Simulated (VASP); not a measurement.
# DyAs (Fm-3m) in VASP: further runs, part 2 of 2

VASP 6.6.1. Earlier steps stand in the parts before.

**3. Single point, PBEsol, collinear spin, ferromagnetic start**

Contents of INCAR:

```
SYSTEM = DyAs
ADDGRID  = .FALSE.      
ALGO     = Normal         ! electronic algorithm
EDIFF    = 1E-6           ! SCF threshold, eV
ENCUT    = 460            ! plane-wave cutoff, eV
GGA      = PS             ! functional
ISIF     = 2              ! what is computed and relaxed
ISMEAR   = 1              ! smearing method
ISPIN    = 2              ! spin polarisation
LASPH    = .TRUE.         ! aspherical terms in the spheres
LCHARG   = .FALSE.        ! write CHGCAR
LMAXMIX  = 6              ! l up to which the mixer works
LORBIT   = 11             ! projections on sites
LREAL    = .FALSE.        ! projectors in reciprocal space
LWAVE    = .FALSE.        ! write WAVECAR
MAGMOM   = 5 0            ! initial moments
NBANDS   = 24             ! bands
NELM     = 100            ! most SCF steps
PREC     = Accurate       ! precision mode
SIGMA    = 0.15           ! smearing width, eV
```

Contents of KPOINTS:

```
k-points
0
G
  4 4 4
  0 0 0
```

Contents of POSCAR:

```
DyAs
1.0
    0.0000000000      2.8900000000      2.8900000000
    2.8900000000      0.0000000000      2.8900000000
    2.8900000000      2.8900000000      0.0000000000
Dy As
1 1
Direct
    0.0000000000      0.0000000000      0.0000000000
    0.5000000000      0.5000000000      0.5000000000
```

Potentials or basis: VASP PAW PBE potentials, release 64 (Dy, As).

Launch:

```sh
> cat potpaw_PBE.64/Dy/POTCAR potpaw_PBE.64/As/POTCAR > POTCAR
> mpirun -np 1 vasp_std > vasp.out
```

OUTCAR:

```text
SYSTEM = DyAs
   EDIFF = 1E-6
   ENCUT = 460
   GGA = PS
   ISIF = 2
   ISMEAR = 1
   ISPIN = 2
   LASPH = .TRUE.
   LORBIT = 11
   LREAL = .FALSE.
   NELM = 100
   PREC = Accurate

 Found      8 irreducible k-points:

 Following reciprocal coordinates:
            Coordinates               Weight
  0.000000  0.000000  0.000000      1.000000
  0.250000  0.000000  0.000000      8.000000
  0.500000  0.000000  0.000000      4.000000
  0.250000  0.250000  0.000000      6.000000
  0.500000  0.250000  0.000000     24.000000
 -0.250000  0.250000  0.000000     12.000000
   k-points           NKPTS =      8   k-points in BZ     NKDIM =      8   number of bands    NBANDS=     24
   number of dos      NEDOS =    301   number of ions     NIONS =      2
   total plane-waves  NPLWV =  27000
   dimension x,y,z NGX =    30 NGY =   30 NGZ =   30
   dimension x,y,z NGXF=    60 NGYF=   60 NGZF=   60
   ions per type =               1   1
   NGX,Y,Z   is equivalent  to a cutoff of  12.20, 12.20, 12.20 a.u.
[... 395 lines left out ...]
     23      13.8571      0.00000
     24      14.8465      0.00000

 [... further k-points ...]

------------------------ aborting loop because EDIFF is reached ----------------------------------------

  FORCE on cell =-STRESS in cart. coord.  units (eV):
  Direction    XX          YY          ZZ          XY          YZ          ZX
  --------------------------------------------------------------------------------------
  -------------------------------------------------------------------------------------
  Total       -0.5195129     -0.5195129     -0.5195129     -0.0000000     -0.0000000      0.0000000
  in kB      -17.2418327    -17.2418327    -17.2418327     -0.0000000     -0.0000000      0.0000000
  external PRESSURE =     -17.2418327 kB  Pullay stress =       0.0000000 kB

 VOLUME and BASIS-vectors are now :
 -----------------------------------------------------------------------------
  energy-cutoff  :      460.00
  volume of cell :       48.28
      direct lattice vectors                 reciprocal lattice vectors
     0.000000000  2.890000000  2.890000000    -0.173010381  0.173010381  0.173010381
     2.890000000  0.000000000  2.890000000     0.173010381 -0.173010381  0.173010381
     2.890000000  2.890000000  0.000000000     0.173010381  0.173010381 -0.173010381

 POSITION                                       TOTAL-FORCE (eV/Angst)
 -----------------------------------------------------------------------------------
      0.00000      0.00000      0.00000        -0.000000      0.000000     -0.000000
      2.89000      2.89000      2.89000         0.000000      0.000000      0.000000
 -----------------------------------------------------------------------------------
    total drift:                               -0.000000      0.000000      0.000000

  FREE ENERGIE OF THE ION-ELECTRON SYSTEM (eV)
  ---------------------------------------------------
  free  energy   TOTEN  =       -15.7982783834 eV

  energy  without entropy=      -15.7212135846  energy(sigma->0) =      -15.77259012

 total charge

# of ion       s       p       d       f       tot
--------------------------------------------------
    1        2.089   5.842   0.578   9.152  17.661
    2        1.212   1.646   0.015   0.000   2.873
--------------------------------------------------
tot          3.301   7.488   0.593   9.152  20.534

 magnetization (x)

# of ion       s       p       d       f       tot
--------------------------------------------------
    1        0.004  -0.044   0.064   4.752   4.775
    2       -0.002   0.053   0.002   0.000   0.053
--------------------------------------------------
tot          0.002   0.009   0.066   4.752   4.828
```

OSZICAR:

```text
N       E                     dE             d eps       ncg     rms          rms(c)
DAV:   1     0.118234922755E+03    0.11823E+03   -0.81457E+03  1136   0.480E+03
DAV:   2    -0.747376741074E+00   -0.11898E+03   -0.10872E+03  1112   0.457E+02
[... 39 lines left out ...]
DAV:  42    -0.157982896137E+02    0.10245E-04   -0.25774E-05  1232   0.497E-02    0.352E-01
DAV:  43    -0.157982930248E+02   -0.34111E-05   -0.10970E-05  1016   0.124E-01    0.882E-02
DAV:  44    -0.157982751384E+02    0.17886E-04   -0.27030E-05  1032   0.169E-01    0.464E-02
DAV:  45    -0.157982757534E+02   -0.61507E-06   -0.27688E-05  1184   0.959E-02    0.543E-02
DAV:  46    -0.157982783043E+02   -0.25509E-05   -0.64967E-06   768   0.293E-02    0.282E-02
DAV:  47    -0.157982783834E+02   -0.79041E-07   -0.18772E-06   632   0.455E-02
   1 F= -.15798278E+02 E0= -.15772590E+02  d E =-.770648E-01  mag=     5.0169
```

stdout:

```text
POSCAR found type information on POSCAR DyAs
 POSCAR found :  2 types and       2 ions
 scaLAPACK will be used
 -----------------------------------------------------------------------------
|                                                                             |
|                                                                             |
|     You enforced a specific xc type in the INCAR file but a different       |
|     I HOPE YOU KNOW WHAT YOU ARE DOING!                                     |
|                                                                             |
 -----------------------------------------------------------------------------

 LDA part: xc-table for (Slater+PW92), standard interpolation
 POSCAR, INCAR and KPOINTS ok, starting setup
 FFT: planning ... GRIDC
 FFT: planning ... GRID_SOFT
 FFT: planning ... GRID
 WAVECAR not read
 entering main loop
```

Run time: 67 s. Hardware: 1 thread of Intel Xeon 6975P-C (Granite Rapids), shared host; peak memory 0.21 GiB.

The run converged, but some of its settings lie outside the range that counts as converged, so its numbers aren't taken as properties of the crystal.

Results:

| Quantity | Value |
| --- | --- |
| Free energy | -15.7983 eV |
| Pressure | -1.7 GPa |
| Band gap on the k mesh | none (metal or under the smearing width) |
| Net moment | 5.02 μB per cell |
| Site moments | Dy +4.78; As +0.05 μB |
| Valence electrons inside the program's atomic spheres | Dy 17.66; As 2.87 |

Caveat: the k mesh is coarse (spacing up to 0.47 Å⁻¹), so the values aren't converged; the magnetic or orbital state may not be the lowest; the PAW data sets were made with another functional, which shifts forces and pressure a little; spin-orbit coupling is left out, which moves the levels of the heavy elements; without U or exact exchange the f levels are misplaced, which can shift volumes.

**4. Single point, PBEsol, collinear spin, ferromagnetic start**

Changes to INCAR since step 3:

```diff
@@ -4,3 +4,3 @@
 EDIFF    = 1E-6           ! SCF threshold, eV
-ENCUT    = 460            ! plane-wave cutoff, eV
+ENCUT    = 520            ! plane-wave cutoff, eV
 GGA      = PS             ! functional
```

KPOINTS is that of step 3.

POSCAR is that of step 3.

Launch:

```sh
> cat potpaw_PBE.64/Dy/POTCAR potpaw_PBE.64/As/POTCAR > POTCAR
> mpirun -np 1 vasp_std > vasp.out
```

Run time: 64 s. Hardware: 1 thread of Intel Xeon 6975P-C (Granite Rapids), shared host; peak memory 0.2 GiB.

The run converged, but some of its settings lie outside the range that counts as converged, so its numbers aren't taken as properties of the crystal.

Results:

| Item | Value |
| --- | --- |
| Free energy | -15.7996 eV |
| Pressure | -1.7 GPa |
| Band gap on the k mesh | none (metal or under the smearing width) |
| Net moment | 5.01 μB per cell |
| Site moments | Dy +4.78; As +0.05 μB |
| Valence electrons inside the program's atomic spheres | Dy 17.66; As 2.87 |

Caveat: the k mesh is coarse (spacing up to 0.47 Å⁻¹), so the values aren't converged; the magnetic or orbital state may not be the lowest; the PAW data sets were made with another functional, which shifts forces and pressure a little; spin-orbit coupling is left out, which moves the levels of the heavy elements; without U or exact exchange the f levels are misplaced, which can shift volumes.

**5. For comparison**

An earlier run on the cell as given: functional PBE; potentials or basis VASP PAW PBE potentials, release 64 (Dy, As); cutoff 520 eV; k mesh 8 × 8 × 8; occupations fermi-dirac, width 0.05 eV; collinear spin, ferromagnetic start; starting moments [5.0, 0.0] μB.

- Pressure: 2.8 GPa
- Band gap on the k mesh: none (metal or under the smearing width)
- Net moment: 4.84 μB per cell
- Site moments: Dy +4.72; As -0.01 μB
- Valence electrons inside the program's atomic spheres: Dy 17.70; As 2.88
